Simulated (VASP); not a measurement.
# VOs (Pm-3m) in VASP: single point with PBEsol

Aim: the single point of VOs with PBEsol.

All numbers are computed with VASP 6.6.1; they aren't measurements. Logs are shortened: lines on timing, memory, paths and dates and some standing lists are left out, and cuts for length are marked.

**1. The structure**

Symmetry: Pm-3m, No. 221, cubic system. Conventional cell: a = 3.017 Å, b = 3.017 Å, c = 3.017 Å, α = 90.00°, β = 90.00°, γ = 90.00°. V (site symmetry m-3m) has 8 Os at 2.61 Å as nearest neighbours. Around Os (site symmetry m-3m) lie 8 V at 2.61 Å.

The cell comes from a database or a generator and needn't be the stable form of this composition.

**2. Single point, PBEsol**

The input, INCAR:

```
PREC = Accurate
ENCUT = 520
EDIFF = 1E-7
ISMEAR = 0
SIGMA = 0.15
LREAL = F
LASPH = T
NELM = 100
ALGO = Normal
ISIF = 2
LWAVE = F
LCHARG = F
GGA = PS
NBANDS = 18
```

The input, KPOINTS:

```
Automatic mesh
0
Gamma
  16 16 16
```

The input, POSCAR:

```
VOs
1.0
    3.0165735900      0.0000000000      0.0000000000
    0.0000000000      3.0165735900      0.0000000000
    0.0000000000      0.0000000000      3.0165735900
V Os
1 1
Direct
    0.0000000000      0.0000000000      0.0000000000
    0.5000000000      0.5000000000      0.5000000000
```

Potentials or basis: VASP PAW PBE potentials, release 64 (V_sv, Os).

Started as:

```bash
cat potpaw_PBE.64/V_sv/POTCAR potpaw_PBE.64/Os/POTCAR > POTCAR
mpirun -np 1 vasp_std > vasp.out
```

OUTCAR:

```text
PREC = Accurate
   ENCUT = 520
   EDIFF = 1E-7
   ISMEAR = 0
   LREAL = F
   LASPH = T
   NELM = 100
   ISIF = 2
   GGA = PS

 ion  position               nearest neighbor table
   1  0.000  0.000  0.000-   2 2.61   2 2.61   2 2.61   2 2.61   2 2.61   2 2.61   2 2.61   2 2.61

   2  0.500  0.500  0.500-   1 2.61   1 2.61   1 2.61   1 2.61   1 2.61   1 2.61   1 2.61   1 2.61

  LATTYP: Found a simple cubic cell.
 ALAT       =     3.0165735900

  Lattice vectors:

 A1 = (   3.0165735900,   0.0000000000,   0.0000000000)
 A2 = (   0.0000000000,   3.0165735900,   0.0000000000)
 A3 = (   0.0000000000,   0.0000000000,   3.0165735900)

Analysis of symmetry for initial positions (statically):
=====================================================================
 Subroutine PRICEL returns:
 Original cell was already a primitive cell.

 Routine SETGRP: Setting up the symmetry group for a
 simple cubic supercell.

 Subroutine GETGRP returns: Found 48 space group operations
 (whereof 48 operations were pure point group operations)
 out of a pool of 48 trial point group operations.

The static configuration has the point symmetry O_h .

Analysis of symmetry for dynamics (positions and initial velocities):
=====================================================================
 Subroutine PRICEL returns:
 Original cell was already a primitive cell.

 Routine SETGRP: Setting up the symmetry group for a
 simple cubic supercell.

 Subroutine GETGRP returns: Found 48 space group operations
 (whereof 48 operations were pure point group operations)
 out of a pool of 48 trial point group operations.

The dynamic configuration has the point symmetry O_h .

 Subroutine INISYM returns: Found 48 space group operations
 (whereof 48 operations are pure point group operations),
 and found     1 'primitive' translations

----------------------------------------------------------------------------------------

                                     Primitive cell

  volume of cell :      27.4500

  direct lattice vectors                    reciprocal lattice vectors
     3.016573590  0.000000000  0.000000000     0.331501941  0.000000000  0.000000000
     0.000000000  3.016573590  0.000000000     0.000000000  0.331501941  0.000000000
     0.000000000  0.000000000  3.016573590     0.000000000  0.000000000  0.331501941

  length of vectors
     3.016573590  3.016573590  3.016573590     0.331501941  0.331501941  0.331501941

  position of ions in fractional coordinates (direct lattice)
     0.000000000  0.000000000  0.000000000
     0.500000000  0.500000000  0.500000000

  ion indices of the primitive-cell ions
   primitive index   ion index
                 1           1
                 2           2

----------------------------------------------------------------------------------------

 KPOINTS: Automatic mesh

Automatic generation of k-mesh.
 Grid dimensions read from file:
 generate k-points for:   16   16   16

 Generating k-lattice:

  Cartesian coordinates                     Fractional coordinates (reciprocal lattice)
     0.020718871  0.000000000  0.000000000     0.062500000  0.000000000  0.000000000
     0.000000000  0.020718871  0.000000000     0.000000000  0.062500000  0.000000000
     0.000000000  0.000000000  0.020718871     0.000000000  0.000000000  0.062500000

  Length of vectors
     0.020718871  0.020718871  0.020718871

  Shift w.r.t. Gamma in fractional coordinates (k-lattice)
     0.000000000  0.000000000  0.000000000

 Subroutine IBZKPT returns following result:
 ===========================================

 Found    165 irreducible k-points:

 Following reciprocal coordinates:
            Coordinates               Weight
  0.000000  0.000000  0.000000      1.000000
  0.062500  0.000000  0.000000      6.000000
  0.125000  0.000000  0.000000      6.000000
  0.187500  0.000000  0.000000      6.000000
  0.250000  0.000000  0.000000      6.000000
  0.312500  0.000000  0.000000      6.000000
[... 16 lines left out ...]
  0.437500  0.125000  0.000000     24.000000
  0.500000  0.125000  0.000000     12.000000
 [... further k-points ...]
   k-points           NKPTS =    165   k-points in BZ     NKDIM =    165   number of bands    NBANDS=     18
   number of dos      NEDOS =    301   number of ions     NIONS =      2
   total plane-waves  NPLWV =  13824
   dimension x,y,z NGX =    24 NGY =   24 NGZ =   24
   dimension x,y,z NGXF=    48 NGYF=   48 NGZF=   48
   ions per type =               1   1
   NGX,Y,Z   is equivalent  to a cutoff of  13.23, 13.23, 13.23 a.u.
   NGXF,Y,Z  is equivalent  to a cutoff of  26.45, 26.45, 26.45 a.u.
 SYSTEM =  unknown system
   PREC   = accura    normal or accurate (medium, high low for compatibility)
   ISTART =      0    job   : 0-new  1-cont  2-samecut
   ICHARG =      2    charge: 1-file 2-atom 10-const
   ISPIN  =      1    spin polarized calculation?
   LNONCOLLINEAR =      F non collinear calculations
   LSORBIT =      F    spin-orbit coupling
   LASPH  =      T    aspherical Exc in radial PAW
   ENCUT  =  520.0 eV  38.22 Ry    6.18 a.u.   5.61  5.61  5.61*2*pi/ulx,y,z
   NELM   =    100;   NELMIN=  2; NELMDL= -5     # of ELM steps
   EDIFF  = 0.1E-06   stopping-criterion for ELM
   LREAL  =      F    real-space projection
   EDIFFG = 0.1E-05   stopping-criterion for IOM
   NSW    =      0    number of steps for IOM
   IBRION =     -1    ionic relax: 0-MD 1-quasi-New 2-CG
   NFREE  =      0    steps in history (QN), initial steepest desc. (CG)
   ISIF   =      2    stress and relaxation
   ISYM   =      2    0-nonsym 1-usesym 2-fastsym
   POTIM  = 0.5000    time-step for ionic-motion
   TEBEG  =    0.0;   TEEND  =   0.0 temperature during run
   PSTRESS=    0.0 pullay stress
   NELECT =      21.0000    total number of electrons
   NUPDOWN=      -1.0000    fix difference up-down
   EMIN   =  10.00;   EMAX   =-10.00  energy-range for DOS
   EFERMI =   0.00;   METHOD = LEGACY
   ISMEAR =     0;   SIGMA  =   0.15  broadening in eV -4-tet -1-fermi 0-gaus
   EFERMI_NEDOS =   21; number of points for ismear=-14 and -15
   IALGO  =     38    algorithm
   IMIX   =      4    mixing-type and parameters
     AMIX     =   0.40;   BMIX     =  1.00
     AMIX_MAG =   1.60;   BMIX_MAG =  1.00
  volume/ion in A,a.u.               =      13.72        92.62
  Fermi-wavevector in a.u.,A,eV,Ry     =   1.497272  2.829434 30.501855  2.241823
  Thomas-Fermi vector in A             =   2.609181
   LORBIT       =      0    0 simple, 1 ext, 2 COOP (PROOUT), +10 PAW based schemes
   GGA     = PS    functional components
   LHFCALC =     F    Hartree Fock is set to
   AEXX    =    0.0000 exact exchange contribution
   IVDW    =     0    specifies the selected vdW correction
   LEPSILON=     F    determine dielectric tensor
   LRPA    =     F    only Hartree local field effects (RPA)
 non-spin polarized calculation
 Gauss-broadening in eV      SIGMA  =   0.15
  energy-cutoff  :      520.00
  volume of cell :       27.45
 maximum number of plane-waves:       756
 NGX is ok and might be reduce to    24
   NGX = 11   NGY = 11   NGZ = 11

 number of electron      20.9999994 magnetization

 Free energy of the ion-electron system (eV)
  ---------------------------------------------------
  ext. energy  EPLUGINS =         0.00000000
  ---------------------------------------------------
  free energy    TOTEN  =       -22.32929509 eV

  energy without entropy =      -22.29856963  energy(sigma->0) =      -22.31393236

 E-fermi :   9.9869     XC(G=0): -13.6445

 val. band max:        9.9778733754   @ k =   0.3125   0.1250   0.0000
 cond. band min:       9.9915286447   @ k =   0.5000   0.2500   0.0000
 fundamental gap:      0.0136552692
 Fermi energy:         9.9869392701

 k-point     1 :       0.0000    0.0000    0.0000
  band No.  band energies     occupation
      1     -54.6216      2.00000
      2     -28.4950      2.00000
      3     -28.4950      2.00000
      4     -28.4950      2.00000
      5       0.4929      2.00000
      6       3.8511      2.00000
[... 10 lines left out ...]
     17      18.6330      0.00000
     18      18.6330      0.00000

 k-point     2 :       0.0625    0.0000    0.0000
  band No.  band energies     occupation
      1     -54.6209      2.00000
      2     -28.5017      2.00000
      3     -28.4948      2.00000
      4     -28.4948      2.00000
      5       0.5813      2.00000
      6       3.8936      2.00000
[... 10 lines left out ...]
     17      18.9145      0.00000
     18      18.9145      0.00000

 k-point     3 :       0.1250    0.0000    0.0000
  band No.  band energies     occupation
      1     -54.6189      2.00000
      2     -28.5210      2.00000
      3     -28.4945      2.00000
      4     -28.4945      2.00000
      5       0.8403      2.00000
      6       4.0195      2.00000
[... 10 lines left out ...]
     17      19.6672      0.00000
     18      19.6672      0.00000

 k-point     4 :       0.1875    0.0000    0.0000
  band No.  band energies     occupation
      1     -54.6159      2.00000
      2     -28.5497      2.00000
      3     -28.4940      2.00000
      4     -28.4940      2.00000
      5       1.2514      2.00000
      6       4.2241      2.00000
[... 10 lines left out ...]
     17      20.7241      0.00000
     18      20.7241      0.00000

 k-point     5 :       0.2500    0.0000    0.0000
  band No.  band energies     occupation
      1     -54.6123      2.00000
      2     -28.5834      2.00000
      3     -28.4934      2.00000
      4     -28.4934      2.00000
      5       1.7813      2.00000
      6       4.4983      2.00000
[... 10 lines left out ...]
     17      21.9558      0.00000
     18      21.9558      0.00000

 k-point     6 :       0.3125    0.0000    0.0000
  band No.  band energies     occupation
      1     -54.6088      2.00000
      2     -28.6170      2.00000
      3     -28.4928      2.00000
      4     -28.4928      2.00000
      5       2.3780      2.00000
      6       4.8248      2.00000
[... 10 lines left out ...]
     17      23.2708      0.00000
     18      23.2708      0.00000

 k-point     7 :       0.3750    0.0000    0.0000
  band No.  band energies     occupation
      1     -54.6058      2.00000
      2     -28.6453      2.00000
      3     -28.4922      2.00000
      4     -28.4922      2.00000
      5       2.9616      2.00000
      6       5.1698      2.00000
[... 10 lines left out ...]
     17      24.5784      0.00000
     18      24.5784      0.00000

 k-point     8 :       0.4375    0.0000    0.0000
  band No.  band energies     occupation
      1     -54.6037      2.00000
      2     -28.6642      2.00000
      3     -28.4919      2.00000
      4     -28.4919      2.00000
      5       3.4134      2.00000
      6       5.4641      2.00000
[... 10 lines left out ...]
     17      25.2392      0.00000
     18      25.7147      0.00000
[... 229 lines left out ...]
     17      19.4147      0.00000
     18      21.2963      0.00000

 k-point    20 :       0.2500    0.1250    0.0000
  band No.  band energies     occupation
      1     -54.6101      2.00000
      2     -28.5808      2.00000
      3     -28.5161      2.00000
      4     -28.4918      2.00000
      5       2.0653      2.00000
      6       4.6444      2.00000
[... 10 lines left out ...]
     17      20.4363      0.00000
     18      22.3711      0.00000

 k-point    21 :       0.3125    0.1250    0.0000
  band No.  band energies     occupation
      1     -54.6068      2.00000
      2     -28.6131      2.00000
      3     -28.5147      2.00000
      4     -28.4908      2.00000
      5       2.6222      2.00000
      6       4.9184      2.00000
[... 10 lines left out ...]
     17      21.4616      0.00000
     18      23.5760      0.00000

 k-point    22 :       0.3750    0.1250    0.0000
  band No.  band energies     occupation
      1     -54.6040      2.00000
      2     -28.6404      2.00000
      3     -28.5135      2.00000
      4     -28.4900      2.00000
      5       3.1641      2.00000
      6       5.1823      2.00000
[... 10 lines left out ...]
     17      22.3767      0.00000
     18      24.8282      0.00000

 k-point    23 :       0.4375    0.1250    0.0000
  band No.  band energies     occupation
      1     -54.6021      2.00000
      2     -28.6586      2.00000
      3     -28.5127      2.00000
      4     -28.4894      2.00000
      5       3.5893      2.00000
      6       5.3541      2.00000
[... 10 lines left out ...]
     17      23.0908      0.00000
     18      24.7219      0.00000

 k-point    24 :       0.5000    0.1250    0.0000
  band No.  band energies     occupation
      1     -54.6014      2.00000
      2     -28.6650      2.00000
      3     -28.5124      2.00000
      4     -28.4892      2.00000
      5       3.7596      2.00000
      6       5.3922      2.00000
[... 10 lines left out ...]
     17      23.4246      0.00000
     18      24.5218      0.00000

 [... further k-points ...]
[... 5 lines left out ...]
  --------------------------------------------------------------------------------------
  -------------------------------------------------------------------------------------
  Total       -1.3856907     -1.3856907     -1.3856907     -0.0000000      0.0000000     -0.0000000
  in kB      -80.8788786    -80.8788786    -80.8788786     -0.0000000      0.0000000     -0.0000000
  external PRESSURE =     -80.8788786 kB  Pullay stress =       0.0000000 kB

 VOLUME and BASIS-vectors are now :
 -----------------------------------------------------------------------------
  energy-cutoff  :      520.00
  volume of cell :       27.45
      direct lattice vectors                 reciprocal lattice vectors
     3.016573590  0.000000000  0.000000000     0.331501941  0.000000000  0.000000000
     0.000000000  3.016573590  0.000000000     0.000000000  0.331501941  0.000000000
     0.000000000  0.000000000  3.016573590     0.000000000  0.000000000  0.331501941

 POSITION                                       TOTAL-FORCE (eV/Angst)
 -----------------------------------------------------------------------------------
      0.00000      0.00000      0.00000         0.000000      0.000000      0.000000
      1.50829      1.50829      1.50829         0.000000      0.000000      0.000000
 -----------------------------------------------------------------------------------
    total drift:                                0.000000      0.000000      0.000000

  FREE ENERGIE OF THE ION-ELECTRON SYSTEM (eV)
  ---------------------------------------------------
  free  energy   TOTEN  =       -22.3292950879 eV

  energy  without entropy=      -22.2985696313  energy(sigma->0) =      -22.31393236
```

It took 24 s on 1 thread of Intel Xeon 6975P-C (Granite Rapids), shared host; peak memory 0.21 GiB.

What came out:

```yaml
Free_energy: -22.3293 eV
Pressure: -8.1 GPa
Band_gap_on_the_k_mesh: none (metal or under the smearing width)
```

Caveat: the PAW data sets were made with another functional, which shifts forces and pressure a little.
